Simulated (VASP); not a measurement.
# HfW2 (R-3m) in VASP: notebook

Runs on HfW2. Level: PBEsol. Tasks: single point.

Program: VASP 6.6.1. These are calculated values, not measurements. Logs are shortened: lines on timing, memory, paths and dates and some standing lists are left out, and cuts for length are marked.

### 1 The cell of the first run

Symmetry: R-3m, No. 166, trigonal system. Conventional cell: a = 5.493 Å, b = 5.493 Å, c = 12.733 Å, α = 90.00°, β = 90.00°, γ = 120.00°. Hf (site symmetry 3m) has 12 W at 3.09 to 3.21 Å and 4 Hf at 3.19 to 3.34 Å within 4.1 Å. W (site symmetry 2/m) has 6 W at 2.65 to 2.75 Å and 6 Hf at 3.09 to 3.18 Å within 3.5 Å. Within 3.5 Å of W (site symmetry -3m) lie 6 W at 2.65 Å and 6 Hf at 3.21 Å.

### 2 Single point, PBEsol (biaxial strain in the a-b plane: +3.0 %, then relaxed in part)

Contents of INCAR:

```
SYSTEM = HfW2
  ALGO = Fast
  EDIFF = 1E-6
  ENCUT = 520
  GGA = PS
  ISIF = 2
  ISMEAR = 0
  LASPH = .True.
  LCHARG = .False.
  LREAL = .False.
  LWAVE = .False.
  NBANDS = 47
  NELM = 100
  PREC = Accurate
  SIGMA = 0.1
```

Contents of KPOINTS:

```
k-points
0
Gamma
  8 8 8
  0 0 0
```

Contents of POSCAR:

```
HfW2
1.0
    0.0000000000      3.8839733664      3.8839733664
    3.8839733664      0.0000000000      3.8839733664
    3.7450317951      3.7450317951      0.1389415713
Hf W
2 4
Direct
    0.4997410275      0.4997410275      0.5007769174
    0.7502589725      0.7502589725      0.7492230826
    0.1250000000      0.1250000000      0.1250000000
    0.6250000000      0.1250000000      0.1250000000
    0.1250000000      0.1250000000      0.6250000000
    0.1250000000      0.6250000000      0.1250000000
```

Potentials or basis: VASP PAW PBE potentials, release 64 (Hf_pv, W_sv).

Command:

```console
> cat potpaw_PBE.64/Hf_pv/POTCAR potpaw_PBE.64/W_sv/POTCAR > POTCAR
> mpirun -np 1 vasp_std > vasp.out
```

OUTCAR:

```text
SYSTEM = HfW2
   EDIFF = 1E-6
   ENCUT = 520
   GGA = PS
   ISIF = 2
   ISMEAR = 0
   LASPH = .True.
   LREAL = .False.
   NELM = 100
   PREC = Accurate

 ion  position               nearest neighbor table
   1  0.500  0.500  0.501-   3 3.09   4 3.09   6 3.09   4 3.18   6 3.18   3 3.18   3 3.18   4 3.18
                             6 3.18   2 3.19   5 3.21   5 3.21   5 3.21   2 3.34   2 3.34   2 3.34
   2  0.750  0.750  0.749-   3 3.09   4 3.09   6 3.09   6 3.18   4 3.18   3 3.18   3 3.18   4 3.18
                             6 3.18   1 3.19   5 3.21   5 3.21   5 3.21   1 3.34   1 3.34   1 3.34
   3  0.125  0.125  0.125-   5 2.65   5 2.65   6 2.75   4 2.75   6 2.75   4 2.75   1 3.09   2 3.09
                             1 3.18   2 3.18   1 3.18   2 3.18
   4  0.625  0.125  0.125-   5 2.65   5 2.65   6 2.75   3 2.75   3 2.75   6 2.75   1 3.09   2 3.09
                             2 3.18   1 3.18   2 3.18   1 3.18
   5  0.125  0.125  0.625-   4 2.65   6 2.65   6 2.65   4 2.65   3 2.65   3 2.65   1 3.21   2 3.21
                             1 3.21   2 3.21   1 3.21   2 3.21
   6  0.125  0.625  0.125-   5 2.65   5 2.65   3 2.75   4 2.75   3 2.75   4 2.75   1 3.09   2 3.09
                             2 3.18   1 3.18   1 3.18   2 3.18

  LATTYP: Found a trigonal (rhomboedric) cell.
 ALAT       =     5.2980969275
 COS(alpha) =     0.4625814070

  Lattice vectors:

 A1 = (   3.7450317951,  -0.1389415713,  -3.7450317951)
 A2 = (  -0.1389415713,   3.7450317951,  -3.7450317951)
 A3 = (   3.7450317951,   3.7450317951,   0.1389415713)

Analysis of symmetry for initial positions (statically):
=====================================================================
 Subroutine PRICEL returns:
 Original cell was already a primitive cell.

 Routine SETGRP: Setting up the symmetry group for a
 trigonal (rhombohedral) supercell.

 Subroutine GETGRP returns: Found 12 space group operations
 (whereof  6 operations were pure point group operations)
 out of a pool of 12 trial point group operations.

The static configuration has the point symmetry C_3v.
 The point group associated with its full space group is D_3d.

Analysis of symmetry for dynamics (positions and initial velocities):
=====================================================================
 Subroutine PRICEL returns:
 Original cell was already a primitive cell.

 Routine SETGRP: Setting up the symmetry group for a
 trigonal (rhombohedral) supercell.

 Subroutine GETGRP returns: Found 12 space group operations
 (whereof  6 operations were pure point group operations)
 out of a pool of 12 trial point group operations.

The dynamic configuration has the point symmetry C_3v.
 The point group associated with its full space group is D_3d.

 Subroutine INISYM returns: Found 12 space group operations
 (whereof  6 operations are pure point group operations),
 and found     1 'primitive' translations

----------------------------------------------------------------------------------------

                                     Primitive cell

  volume of cell :     110.8935

  direct lattice vectors                    reciprocal lattice vectors
     0.000000000  3.883973366  3.883973366    -0.131167317  0.126300978  0.131167317
     3.883973366  0.000000000  3.883973366     0.126300978 -0.131167317  0.131167317
     3.745031795  3.745031795  0.138941571     0.136033655  0.136033655 -0.136033655

  length of vectors
     5.492767811  5.492767811  5.298096927     0.224414053  0.224414053  0.235617203

  position of ions in fractional coordinates (direct lattice)
     0.499741028  0.499741028  0.500776917
     0.750258972  0.750258972  0.749223083
     0.125000000  0.125000000  0.125000000
     0.625000000  0.125000000  0.125000000
     0.125000000  0.125000000  0.625000000
     0.125000000  0.625000000  0.125000000

  ion indices of the primitive-cell ions
   primitive index   ion index
                 1           1
                 2           2
                 3           3
                 4           4
                 5           5
                 6           6

----------------------------------------------------------------------------------------

 KPOINTS: k-points

Automatic generation of k-mesh.
 Grid dimensions read from file:
 generate k-points for:    8    8    8

 Generating k-lattice:

  Cartesian coordinates                     Fractional coordinates (reciprocal lattice)
    -0.016395915  0.015787622  0.016395915     0.125000000  0.000000000 -0.000000000
     0.015787622 -0.016395915  0.016395915     0.000000000  0.125000000 -0.000000000
     0.017004207  0.017004207 -0.017004207     0.000000000  0.000000000  0.125000000

  Length of vectors
     0.028051757  0.028051757  0.029452150

  Shift w.r.t. Gamma in fractional coordinates (k-lattice)
     0.000000000  0.000000000  0.000000000

 Subroutine IBZKPT returns following result:
 ===========================================

 Found     65 irreducible k-points:

 Following reciprocal coordinates:
            Coordinates               Weight
  0.000000  0.000000  0.000000      1.000000
  0.125000  0.000000  0.000000      6.000000
  0.250000  0.000000  0.000000      6.000000
  0.375000  0.000000  0.000000      6.000000
  0.500000  0.000000  0.000000      3.000000
  0.125000  0.125000  0.000000      6.000000
[... 16 lines left out ...]
  0.250000  0.000000  0.125000      6.000000
  0.375000  0.000000  0.125000      6.000000
 [... further k-points ...]
   k-points           NKPTS =     65   k-points in BZ     NKDIM =     65   number of bands    NBANDS=     47
   number of dos      NEDOS =    301   number of ions     NIONS =      6
   total plane-waves  NPLWV =  70560
   dimension x,y,z NGX =    42 NGY =   42 NGZ =   40
   dimension x,y,z NGXF=    84 NGYF=   84 NGZF=   80
   ions per type =               2   4
   NGX,Y,Z   is equivalent  to a cutoff of  12.71, 12.71, 12.55 a.u.
   NGXF,Y,Z  is equivalent  to a cutoff of  25.42, 25.42, 25.10 a.u.
 SYSTEM =  HfW2
   PREC   = accura    normal or accurate (medium, high low for compatibility)
   ISTART =      0    job   : 0-new  1-cont  2-samecut
   ICHARG =      2    charge: 1-file 2-atom 10-const
   ISPIN  =      1    spin polarized calculation?
   LNONCOLLINEAR =      F non collinear calculations
   LSORBIT =      F    spin-orbit coupling
   LASPH  =      T    aspherical Exc in radial PAW
   ENCUT  =  520.0 eV  38.22 Ry    6.18 a.u.  10.21 10.21  9.85*2*pi/ulx,y,z
   NELM   =    100;   NELMIN=  2; NELMDL= -5     # of ELM steps
   EDIFF  = 0.1E-05   stopping-criterion for ELM
   LREAL  =      F    real-space projection
[... 7 lines left out ...]
   TEBEG  =    0.0;   TEEND  =   0.0 temperature during run
   PSTRESS=    0.0 pullay stress
   NELECT =      76.0000    total number of electrons
   NUPDOWN=      -1.0000    fix difference up-down
   EMIN   =  10.00;   EMAX   =-10.00  energy-range for DOS
   EFERMI =   0.00;   METHOD = LEGACY
   ISMEAR =     0;   SIGMA  =   0.10  broadening in eV -4-tet -1-fermi 0-gaus
   EFERMI_NEDOS =   21; number of points for ismear=-14 and -15
   IALGO  =     68    algorithm
   IMIX   =      4    mixing-type and parameters
     AMIX     =   0.40;   BMIX     =  1.00
     AMIX_MAG =   1.60;   BMIX_MAG =  1.00
  volume/ion in A,a.u.               =      18.48       124.72
  Fermi-wavevector in a.u.,A,eV,Ry     =   1.443369  2.727572 28.345202  2.083314
  Thomas-Fermi vector in A             =   2.561784
   LORBIT       =      0    0 simple, 1 ext, 2 COOP (PROOUT), +10 PAW based schemes
   GGA     = PS    functional components
   LHFCALC =     F    Hartree Fock is set to
   AEXX    =    0.0000 exact exchange contribution
   IVDW    =     0    specifies the selected vdW correction
   LEPSILON=     F    determine dielectric tensor
   LRPA    =     F    only Hartree local field effects (RPA)
 non-spin polarized calculation
 RMM-DIIS sequential band-by-band and
 Gauss-broadening in eV      SIGMA  =   0.10
  energy-cutoff  :      520.00
  volume of cell :      110.89
 maximum number of plane-waves:      3001
 NGX is ok and might be reduce to    42
   NGX = 21   NGY = 21   NGZ = 19

 number of electron      75.9999997 magnetization

 Free energy of the ion-electron system (eV)
  ---------------------------------------------------
  ext. energy  EPLUGINS =         0.00000000
  ---------------------------------------------------
  free energy    TOTEN  =       -76.97215462 eV

  energy without entropy =      -76.95887650  energy(sigma->0) =      -76.96551556

 E-fermi :   7.7299     XC(G=0): -12.6545

 val. band max:        7.7278442174   @ k =  -0.2500   0.3750   0.1250
 cond. band min:       7.7450546167   @ k =  -0.3750  -0.3750   0.1250
 fundamental gap:      0.0172103993
 Fermi energy:         7.7298988370

 k-point     1 :       0.0000    0.0000    0.0000
  band No.  band energies     occupation
      1     -65.7966      2.00000
      2     -65.6767      2.00000
      3     -65.6767      2.00000
      4     -65.5823      2.00000
      5     -31.0471      2.00000
      6     -30.3697      2.00000
[... 39 lines left out ...]
     46      10.4446      0.00000
     47      11.6658      0.00000

 k-point     2 :       0.1250    0.0000    0.0000
  band No.  band energies     occupation
      1     -65.7928      2.00000
      2     -65.6797      2.00000
      3     -65.6767      2.00000
      4     -65.5832      2.00000
      5     -31.0137      2.00000
      6     -30.3590      2.00000
[... 39 lines left out ...]
     46      10.5187      0.00000
     47      11.6987      0.00000

 k-point     3 :       0.2500    0.0000    0.0000
  band No.  band energies     occupation
      1     -65.7824      2.00000
      2     -65.6881      2.00000
      3     -65.6767      2.00000
      4     -65.5854      2.00000
      5     -30.9295      2.00000
      6     -30.3347      2.00000
[... 39 lines left out ...]
     46      10.6542      0.00000
     47      11.5953      0.00000

 k-point     4 :       0.3750    0.0000    0.0000
  band No.  band energies     occupation
      1     -65.7693      2.00000
      2     -65.6994      2.00000
      3     -65.6767      2.00000
      4     -65.5874      2.00000
      5     -30.8416      2.00000
      6     -30.3133      2.00000
[... 939 lines left out ...]
     46      10.3411      0.00000
     47      11.7996      0.00000

 k-point    23 :       0.2500    0.0000    0.1250
  band No.  band energies     occupation
      1     -65.7831      2.00000
      2     -65.6879      2.00000
      3     -65.6767      2.00000
      4     -65.5848      2.00000
      5     -30.9321      2.00000
      6     -30.3486      2.00000
[... 39 lines left out ...]
     46      10.5671      0.00000
     47      11.6154      0.00000

 k-point    24 :       0.3750    0.0000    0.1250
  band No.  band energies     occupation
      1     -65.7702      2.00000
      2     -65.6991      2.00000
      3     -65.6767      2.00000
      4     -65.5869      2.00000
      5     -30.8355      2.00000
      6     -30.2934      2.00000
[... 39 lines left out ...]
     46      10.6306      0.00000
     47      11.0885      0.00000

 [... further k-points ...]

------------------------ aborting loop because EDIFF is reached ----------------------------------------

  FORCE on cell =-STRESS in cart. coord.  units (eV):
  Direction    XX          YY          ZZ          XY          YZ          ZX
  --------------------------------------------------------------------------------------
  -------------------------------------------------------------------------------------
  Total       -4.8779325     -4.8779325     -4.8779325      2.4528364     -2.4528364     -2.4528364
  in kB      -70.4758380    -70.4758380    -70.4758380     35.4383134    -35.4383134    -35.4383134
  external PRESSURE =     -70.4758380 kB  Pullay stress =       0.0000000 kB

 VOLUME and BASIS-vectors are now :
 -----------------------------------------------------------------------------
  energy-cutoff  :      520.00
  volume of cell :      110.89
      direct lattice vectors                 reciprocal lattice vectors
     0.000000000  3.883973366  3.883973366    -0.131167317  0.126300978  0.131167317
     3.883973366  0.000000000  3.883973366     0.126300978 -0.131167317  0.131167317
     3.745031795  3.745031795  0.138941571     0.136033655  0.136033655 -0.136033655

 POSITION                                       TOTAL-FORCE (eV/Angst)
 -----------------------------------------------------------------------------------
      3.81641      3.81641      3.95154         0.001272      0.001272     -0.001272
      5.71985      5.71985      5.93207        -0.001272     -0.001272      0.001272
      0.95363      0.95363      0.98836         0.000000     -0.000000     -0.000000
      0.95363      2.89561      2.93035         0.000000      0.000000     -0.000000
      2.82614      2.82614      1.05783        -0.000000      0.000000     -0.000000
      2.89561      0.95363      2.93035         0.000000     -0.000000     -0.000000
 -----------------------------------------------------------------------------------
    total drift:                                0.000001      0.000001      0.000000

  FREE ENERGIE OF THE ION-ELECTRON SYSTEM (eV)
  ---------------------------------------------------
  free  energy   TOTEN  =       -76.9721546168 eV

  energy  without entropy=      -76.9588765011  energy(sigma->0) =      -76.96551556
```

It took 4.8 min on 1 thread of Intel Xeon Platinum 8559C (Emerald Rapids), shared host; peak memory 0.42 GiB.

Results:

```
Free energy            : -76.9722 eV
Pressure               : -7.0 GPa
Band gap on the k mesh : zero (bands 38 and 39 overlap by 1.58 eV)
```

Forces in eV/Å, atoms in the order of the input:
```
Hf   0.001  0.001 -0.001
Hf  -0.001 -0.001  0.001
W    0.000  0.000  0.000
W    0.000  0.000  0.000
W    0.000  0.000  0.000
W    0.000  0.000  0.000
```

Stress tensor (GPa, compression positive):
```
-7.05  3.54 -3.54
 3.54 -7.05 -3.54
-3.54 -3.54 -7.05
```

Caveat: the cell differs from its parent crystal (biaxial strain in the a-b plane: +3.0 %, then relaxed in part); the cell stands under tension; the PAW data sets were made with another functional, which shifts forces and pressure a little; spin-orbit coupling is left out, which moves the levels of the heavy elements.

### 3 Single point, PBEsol (biaxial strain in the a-b plane: +3.0 %)

Contents of INCAR:

```
PREC = Accurate ; ENCUT = 520
EDIFF = 1E-7 ; ISMEAR = 0
SIGMA = 0.1 ; LREAL = F
LASPH = T ; NELM = 60
ALGO = Fast ; ISIF = 2
LWAVE = F ; LCHARG = T
GGA = PS ; LELF = T
LVHAR = T ; NBANDS = 47
```

Contents of KPOINTS:

```
regular mesh
0
Gamma
  8 8 8
```

Contents of POSCAR:

```
HfW2
1.0
    0.0000000000      3.8839733664      3.8839733664
    3.8839733664      0.0000000000      3.8839733664
    3.7633062327      3.7633062327      0.1206671337
Hf W
2 4
Direct
    0.4998952058      0.4998952058      0.5003143826
    0.7501047942      0.7501047942      0.7496856174
    0.1250000000      0.1250000000      0.1250000000
    0.6250000000      0.1250000000      0.1250000000
    0.1250000000      0.1250000000      0.6250000000
    0.1250000000      0.6250000000      0.1250000000
```

Potentials or basis: VASP PAW PBE potentials, release 64 (Hf_pv, W_sv).

Command:

```console
> cat potpaw_PBE.64/Hf_pv/POTCAR potpaw_PBE.64/W_sv/POTCAR > POTCAR
> mpirun -np 1 vasp_std > vasp.out
```

It took 5 min on 1 thread of Intel Xeon Platinum 8559C (Emerald Rapids), shared host; peak memory 0.43 GiB.

It converged, with:

| Property | Result |
| --- | --- |
| Free energy | -76.9657 eV |
| Pressure | -8.6 GPa |
| Largest force | 0.026 eV/Å |
| Band gap on the k mesh | zero (bands 38 and 39 overlap by 1.57 eV) |

Forces on the atoms (eV/Å):
```
Hf   0.015  0.015 -0.015
Hf  -0.015 -0.015  0.015
W    0.000  0.000  0.000
W    0.000  0.000  0.000
W    0.000  0.000  0.000
W    0.000  0.000  0.000
```

Stress tensor (GPa, compression positive):
```
-8.63  3.02 -3.02
 3.02 -8.63 -3.02
-3.02 -3.02 -8.63
```

Levels at points of the mesh, in eV from the Fermi level:
```
           k point  band 35  band 36  band 37  band 38  band 39  band 40  band 41  band 42
(0.00, 0.00, 0.00)     0.04     0.04     0.37     1.17     1.17     1.49     1.73     1.73
(0.50, 0.00, 0.00)    -1.27    -1.06    -1.05    -0.91     1.54     1.63     1.78     1.87
(0.50, 0.50, 0.00)    -1.24    -1.23    -1.18    -1.03    -0.35    -0.24     1.56     1.90
(0.00, 0.00, 0.50)    -1.11    -1.11    -1.06    -1.06     1.53     1.53     1.74     1.74
```

Caveat: the cell differs from its parent crystal (biaxial strain in the a-b plane: +3.0 %); the cell stands under tension; the PAW data sets were made with another functional, which shifts forces and pressure a little; spin-orbit coupling is left out, which moves the levels of the heavy elements.

The gap in the log of VASP goes by the Fermi energy; the results here count the filled bands.